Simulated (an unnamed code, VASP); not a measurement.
**TaO2 in two plane-wave programs**

Aim: how closely do two programs agree when they are given the same cell, functional and k mesh? Of the first pair: The structure shown is the start of the unnamed-code relaxation below; VASP solves that cell, so the two are compared at the walk's first step.

Method: plane waves, with VASP 6.6.1 beside it; PBE, in the unnamed code.

## 1. The structure

The cell holds 3 atoms: 1 Ta and 2 O. Cell: a = 3.101 Å, b = 3.101 Å, c = 27.871 Å, α = 90.0°, β = 90.0°, γ = 62.8°. Vacuum lies along c. The height across the vacuum is the one that the program set for its solve, not the one typed.

## 2. The unnamed code: relaxation, PBE

The unnamed code runs on its default PAW (the set named soft_2) files.

The two programs are compared at the cell with which this relaxation starts, whose forces are those of its first step.

The input, input.yaml:

```yaml
crystal:
  lattice:
    - [3.10120593, 0.0, 0.0]
    - [1.41720303, 2.75844409, 0.0]
    - [0.0, 0.0, 17.93166657]
  atoms:
    - { symbol: Ta, position: [0.32382256, 0.32382256, 0.5] }
    - { symbol: O, position: [0.0, 0.0, 0.55675341] }
    - { symbol: O, position: [0.64764511, 0.64764511, 0.44324659] }
  periodic: [true, true, false]
kpoints:
  mp_grid: { grid: [10, 10, 1] }
scf:
  occupations: { method: fermi_dirac, width: 0.05 }
hamiltonian:
  xc: pbe
  pseudopotentials: { kind: paw }
output:
  forces: true
  stress: true
relax:
  f_tol: 0.02
  max_steps: 50
  cell: {}
```

Started as:

```bash
$ dft run input.yaml --threads 4 --pin off --max-ram 8192MiB --backend cpu --events-out ev --progress --plain --runs-dir out
```

Numbers of over 12 decimals in the logs are rounded to 6 here.

The log of the run:

```text
Warning: crystal.periodic: the lattice vector that does not repeat stood 0.000° off the slab's normal, 17.932 Å along it as the deck builds it. The run solves the slab on a vector along the normal, 27.871 Å long, with every atom where it was (on the deck's vector they left 15.90 Å outside them, and the widest stretch free of ions among them is 1.02 Å). A fractional position that the run reports is one of the run's ce [...]
crystal.periodic: the lattice vector that does not repeat stood 0.000° off the slab's normal, 17.932 Å along it as the deck builds it. The run solves the slab on a vector along the normal, 27.871 Å long, with every atom where it was (on the deck's vector they left 15.90 Å outside them, and the widest stretch free of ions among them is 1.02 Å). A fractional position that the run reports is one of the run's cell, which [...]
Engine: dft, x86_64-unknown-linux-gnu
Pseudopotentials: kind: paw
Pseudopotential: Ta, paw, valence charge 13, recommended cutoff 420 eV (normal), Ta.paw
Pseudopotential: O, paw, valence charge 6, recommended cutoff 420 eV (normal), O.paw
Functional definition: PBE
  parameter kappa = 0.804
  parameter beta = 0.066725
  exchange = pbe_x(kappa = kappa, mu = beta*pi^2/3)
  correlation = pbe_c(beta = beta)
Crystal: 3 atoms, lattice volume = 238.420 Å³
Basis set: ecut = 420 eV, 4653 PW (Γ), exchange–correlation on 48×48×384 points (8 copies of the dense FFT grid, shifted against one another)
Bands: 17, of which v1, the nominal top of the filled ones, is band 13 counted from 1 (12 counted from 0)
Symmetry: 4 space group operations
Space group: C2/m (ITA 12), of the structure as read, at distance tolerance 6.2e-5 Å
k-points: 31 of 100
Non-local potential: Ta, projectors of the file, l = 0: 3, l = 1: 2, l = 2: 2, l = 3: 1
Non-local potential: O, projectors of the file, l = 0: 2, l = 1: 2, l = 2: 1
PAW form: soft (Blöchl's): semilocal exchange-correlation on the pseudo side does not see the compensation charge
PAW one-centre angular grid: Ta, 590 points (default); XC on 64 Gauss nodes
PAW one-centre angular grid: O, 110 points (default); XC on 64 Gauss nodes
Initial density: superposition of atomic densities (neutral atoms: chi_scale 0, normalization atom), corrected by the library's trained network
Initial wavefunctions: pseudopotential atomic-orbital guess
Functional: x = pbe(κ = 0.804, μ = 0.219515), c = pbe(β = 0.066725)
SCF iter   1: F=—  HF=-11068.871131 eV  |F-HF|=—  |Δ(HF+E_count)|=         —  Δρ=2.43e-3  dr2=7.59e-3  ethr=1.77e-3  ⟨swp⟩=12.0  Hψ=4568  notcnv=0
preconditioner: auto → LDOS  [metal: Δε(μ)=0.022 eV  Ē_g=11.920 eV  σ=0.050 eV  W_gap=0.11  n_scr=16 (ndim 8)  ℏωp=9.9 eV  f_vac=0.817  D(μ)=3.50/eV (n_scr^D=14)  β→1.0]
SCF iter   2: F=—  HF=-11068.873404 eV  |F-HF|=—  |Δ(HF+E_count)|=   2.27e-3  Δρ=1.07e-3  dr2=1.36e-3  ethr=3.04e-5  ⟨swp⟩=3.5  Hψ=1665  notcnv=0
[...]
SCF iter   1: F=—  HF=-11069.102880 eV  |F-HF|=—  |Δ(HF+E_count)|=         —  Δρ=2.68e-4  dr2=1.18e-4  ethr=4.89e-7  ⟨swp⟩=5.3  Hψ=4763  notcnv=0
preconditioner: auto → LDOS  [insulator: Δε(μ)=0.136 eV  Ē_g=12.049 eV  σ=0.050 eV  W_gap=0.53  n_scr=16 (ndim 8)  ℏωp=10.2 eV  f_vac=0.812  D(μ)=1.90/eV (n_scr^D=10)  ε∞_Penn≈1.7  β→1.0]
SCF iter   2: F=—  HF=-11069.102845 eV  |F-HF|=—  |Δ(HF+E_count)|=   3.50e-5  Δρ=1.09e-4  dr2=1.62e-5  ethr=4.73e-7  ⟨swp⟩=2.9  Hψ=988  notcnv=0
SCF iter   3: F=—  HF=-11069.102853 eV  |F-HF|=—  |Δ(HF+E_count)|=   7.95e-6  Δρ=2.31e-5  dr2=9.49e-7  ethr=6.46e-8  ⟨swp⟩=3.6  Hψ=1081  notcnv=0
SCF iter   4: F=—  HF=-11069.102854 eV  |F-HF|=—  |Δ(HF+E_count)|=   9.91e-7  Δρ=8.22e-6  dr2=1.27e-7  ethr=4.35e-10  ⟨swp⟩=8.8  Hψ=3019  notcnv=0
SCF iter   5: F=-11069.102855 eV  HF=-11069.102855 eV  |F-HF|=5.79e-8  |Δ(HF+E_count)|=   2.34e-7  Δρ=1.90e-6  dr2=6.83e-9  ethr=4.35e-10  ⟨swp⟩=6.6  Hψ=2221  notcnv=0
SCF 7 converged in 5 iterations: F = -11069.102855 eV  dr2 = 6.83e-9
relax step   7: F+E_penalty+E_count = -11069.10285473 eV  Δ(F+E_penalty+E_count) = +2.384e-4 eV  max|allowed force component| = 1.608e-3 eV/Å  Δτ_max = 0.0040 Å  P = +0.010 N/m  Ω = 223.979 Å³  energy of the carried Pulay correction = +9.865e-3 eV  fix = [c, alpha, beta]  reactions: c +0.000 N/m; alpha +0.000, beta +0.000 N/m/rad  (5 SCF iters, dr2 threshold 1.09e-7 eV, accepted)
[...]
relax step   8: F+E_penalty+E_count = -11069.09678978 eV  Δ(F+E_penalty+E_count) = +6.065e-3 eV  max|allowed force component| = 1.721e-3 eV/Å  Δτ_max = 0.0000 Å  P = -0.160 N/m  Ω = 223.979 Å³  fix = [c, alpha, beta]  reactions: c -0.000 N/m; alpha -0.000, beta -0.000 N/m/rad  stress off target by 2.16e-1 N/m on what of the cell is left free  SCF on the basis re-selected at this cell (its energy is not comparable with the rows above)  (7 SCF iters)
[...]
relax step   9: F+E_penalty+E_count = -11069.09717203 eV  Δ(F+E_penalty+E_count) = -3.823e-4 eV  max|allowed force component| = 9.282e-4 eV/Å  Δτ_max = 0.0046 Å  P = -0.006 N/m  Ω = 223.616 Å³  energy of the carried Pulay correction = +2.596e-4 eV  fix = [c, alpha, beta]  reactions: c -0.000 N/m; alpha -0.000, beta -0.000 N/m/rad  (4 SCF iters, dr2 threshold 8.05e-8 eV, accepted)
[...]
relax step  10: F+E_penalty+E_count = -11069.09694114 eV  Δ(F+E_penalty+E_count) = +2.309e-4 eV  max|allowed force component| = 8.684e-4 eV/Å  Δτ_max = 0.0000 Å  P = -0.011 N/m  Ω = 223.616 Å³  fix = [c, alpha, beta]  reactions: c -0.000 N/m; alpha -0.000, beta -0.000 N/m/rad  stress off target by 2.08e-2 N/m on what of the cell is left free  SCF on the basis re-selected at this cell (its energy is not comparable with the rows above)  (5 SCF iters)
basis re-selected at this cell: Δ(F+E_penalty+E_count) = +2.309e-4 eV, ΔP = -0.004 N/m vs the last step (what re-selecting the basis moved, of the pressure what is left beyond the Pulay correction that the steps carried, after the strain that the cell walked since its last selection, with what the two solves' SCF thresholds leave and, on support functions, any second-order correction that the steps lacked; it is no m [...]
SCF converged after 5 iterations
Free energy (F): -11069.096941 eV
Harris-Foulkes:  -11069.096941 eV  (|F-HF|=9.82e-11)
Internal energy: -11069.081348 eV  (E = F + TS)
E sigma→0 (E₀):  -11069.089144 eV
Entropy (-TS):   -0.015593 eV (-5.198 meV/atom)
Fermi energy:    -5.050520 eV
--- Per-component energies (eV) ---
  E_band       = -638.353137
  E_kinetic    = 714.756362
  E_local      = -43016.146225  (includes V_loc(G=0)·N_el)
  E_nonlocal   = 109.718750
  E_hartree    = 21064.283678
  E_xc         = -365.367414
  E_vxc        = -391.410806  (∫ρ·V_xc dr)
  E_paw        = -8712.352164  (= ΣΔE_a)
  E_vpaw       = -183.843956  (= ΣTr[D̂ρ^β])
  E_aug_tail   = 0.005102  (compensation charges beyond the density's cutoff)
  E_ewald      = 19136.020562
  E_smearing   = -0.015593  (= −TS)
  E_closure    = -0.000000  (closes the sum)
  Σ components = -11069.096941   (vs F -11069.096941, Δ=0.00e0)
--- Forces (eV/Å), atoms counted from 1 ---
  atom   1  Ta     0.00000000     0.00000000     0.00000000
  atom   2  O     -0.00073289    -0.00044742     0.00086844
  atom   3  O      0.00073289     0.00044742    -0.00086844
  max |Σ_I F_I| component: 0.00e0 eV/Å
--- 2D stress c σ (N/m, compression-positive) ---
       -0.005875       0.009087       0.000000
        0.009087      -0.015213      -0.000000
        0.000000      -0.000000      -0.000000
  P = ½ c Tr σ = -0.0105 N/m
--- Relaxed structure (8 steps of the walk, 8 accepted, 2 SCFs on fresh bases) ---
  F+E_penalty+E_count = -11069.09694114 eV   max|allowed force component| = 8.684e-4 eV/Å   (the final SCF, on the basis selected at the relaxed cell)
  cell:  # Å, volume = 223.6159 Å³
    - [3.042590, 0.074071, 0]
    - [1.456301, 2.672458, 0]
    - [0, 0, 27.870733]
  atoms:
    - { symbol: Ta, position: [0.323823, 0.323823, 0.321693] }
    - { symbol: O, position: [-0.00957388, -0.00957388, 0.361866] }
    - { symbol: O, position: [0.657219, 0.657219, 0.281521] }
```

The job ended after 16 s (4 threads of Intel Xeon Platinum 8488C (Sapphire Rapids), shared host; peak memory 0.66 GiB).

The column dr2 measures how far the density is from self-consistency, as an energy; F and HF (Harris–Foulkes) agree once it is small.

## 3. VASP: single point, PBE, start cell, pair 1

The same cell, functional, mesh and smearing now go to VASP, with its own data sets.

Lines of VASP's logs that name or quote its potential files are left out.

The input, INCAR:

```
SYSTEM = TaO2
PREC = Accurate
ENCUT = 520
EDIFF = 1E-06
NELM = 120
ISMEAR = -1
SIGMA = 0.05
LREAL = .FALSE.
ALGO = Normal
GGA = PE
NBANDS = 17
LASPH = .TRUE.
LORBIT = 11
LWAVE = .FALSE.
LCHARG = .FALSE.
ISIF = 2
LDIPOL = .TRUE.
IDIPOL = 3
DIPOL = 0.5 0.5 0.322
LVHAR = .TRUE.
GGA_COMPAT = .FALSE.
NELMDL = -8
```

The input, POSCAR:

```
TaO2
1.0
    3.1012060000      0.0000000000      0.0000000000
    1.4172030000      2.7584440000      0.0000000000
    0.0000000000      0.0000000000     27.8707330000
Ta O
1 2
Direct
    0.3238227002      0.3238224158      0.3216934768
    0.0000000000      0.0000000000      0.3582079094
    0.6476449123      0.6476451942      0.2851790801
```

The input, KPOINTS:

```
Automatic mesh
0
Gamma
10 10 1
0 0 0
```

The projector-augmented-wave data sets are Ta_pv and O (PBE family, release 64).

Started as:

```bash
$ mpirun -np 1 vasp_std
```

The log of the run:

```text
[banner, memory and clock lines left out]
running    1 mpi-ranks, on    1 nodes
 distrk:  each k-point on    1 cores,    1 groups
 distr:  one band on    1 cores,    1 groups

 POSCAR found type information on POSCAR TaO
 POSCAR found :  2 types and       3 ions
 LDA part: xc-table for (Slater+PW92), standard interpolation
 POSCAR, INCAR and KPOINTS ok, starting setup
 FFT: planning ... GRIDC
 FFT: planning ... GRID_SOFT
 FFT: planning ... GRID
 WAVECAR not read
 entering main loop
       N       E                     dE             d eps       ncg     rms          rms(c)
DAV:   1     0.170733996064E+03    0.17073E+03   -0.10767E+04  1326   0.991E+02
DAV:   2    -0.998046639872E+01   -0.18071E+03   -0.17624E+03  1428   0.237E+02
DAV:   3    -0.331287045021E+02   -0.23148E+02   -0.22822E+02  1281   0.891E+01
DAV:   4    -0.336337828400E+02   -0.50508E+00   -0.47587E+00  1562   0.133E+01
DAV:   5    -0.336394500088E+02   -0.56672E-02   -0.55793E-02  1330   0.139E+00
DAV:   6    -0.336395922566E+02   -0.14225E-03   -0.14191E-03  1531   0.193E-01
DAV:   7    -0.336395955637E+02   -0.33071E-05   -0.33057E-05  1403   0.306E-02
DAV:   8    -0.336395956757E+02   -0.11199E-06   -0.11183E-06  1476   0.544E-03    0.268E+01
DAV:   9    -0.287156634503E+02    0.49239E+01   -0.32371E+01  1250   0.416E+01    0.112E+01
DAV:  10    -0.285167311326E+02    0.19893E+00   -0.28204E+00  1211   0.119E+01    0.732E+00
DAV:  11    -0.284485084197E+02    0.68223E-01   -0.41417E-01  1577   0.543E+00    0.137E+00
DAV:  12    -0.284431582868E+02    0.53501E-02   -0.23211E-02  1389   0.143E+00    0.243E-01
DAV:  13    -0.284425687177E+02    0.58957E-03   -0.28987E-03  1570   0.456E-01    0.460E-02
DAV:  14    -0.284425342844E+02    0.34433E-04   -0.18703E-04  1513   0.121E-01    0.390E-02
DAV:  15    -0.284425730970E+02   -0.38813E-04   -0.10165E-04  1400   0.666E-02    0.144E-02
DAV:  16    -0.284426860670E+02   -0.11297E-03   -0.15535E-05  1384   0.266E-02    0.143E-02
DAV:  17    -0.284427962841E+02   -0.11022E-03   -0.52250E-05  1360   0.326E-02    0.341E-03
DAV:  18    -0.284428478332E+02   -0.51549E-04   -0.10482E-05  1482   0.122E-02    0.216E-03
DAV:  19    -0.284429039327E+02   -0.56099E-04   -0.24256E-06  1258   0.788E-03    0.150E-03
DAV:  20    -0.284429417907E+02   -0.37858E-04   -0.15682E-06  1158   0.446E-03    0.776E-04
DAV:  21    -0.284429600468E+02   -0.18256E-04   -0.80079E-07  1171   0.268E-03    0.337E-04
DAV:  22    -0.284429687133E+02   -0.86664E-05   -0.39249E-07  1264   0.190E-03    0.233E-04
DAV:  23    -0.284429725236E+02   -0.38103E-05   -0.11598E-07  1267   0.971E-04    0.893E-05
DAV:  24    -0.284429734431E+02   -0.91960E-06   -0.15581E-08  1176   0.395E-04
   1 F= -.28442973E+02 E0= -.28428794E+02  d E =-.283592E-01
```

[end of part 1 of 2]

[Lines on the potential files, build, host, timing and source positions are cut from VASP's logs without a mark.]

[Logs are printed without paths, hosts, clocks, repeated set-up lines and the standing remarks that a program may print on its own settings, such as how far it seeks lower states.]

[Hosts, paths, dates, database ids (printed as entryN), source tags and the programs' standing remarks are cut or masked in the printed files.]

[VASP runs that did not converge can be left out without a line of their own.]
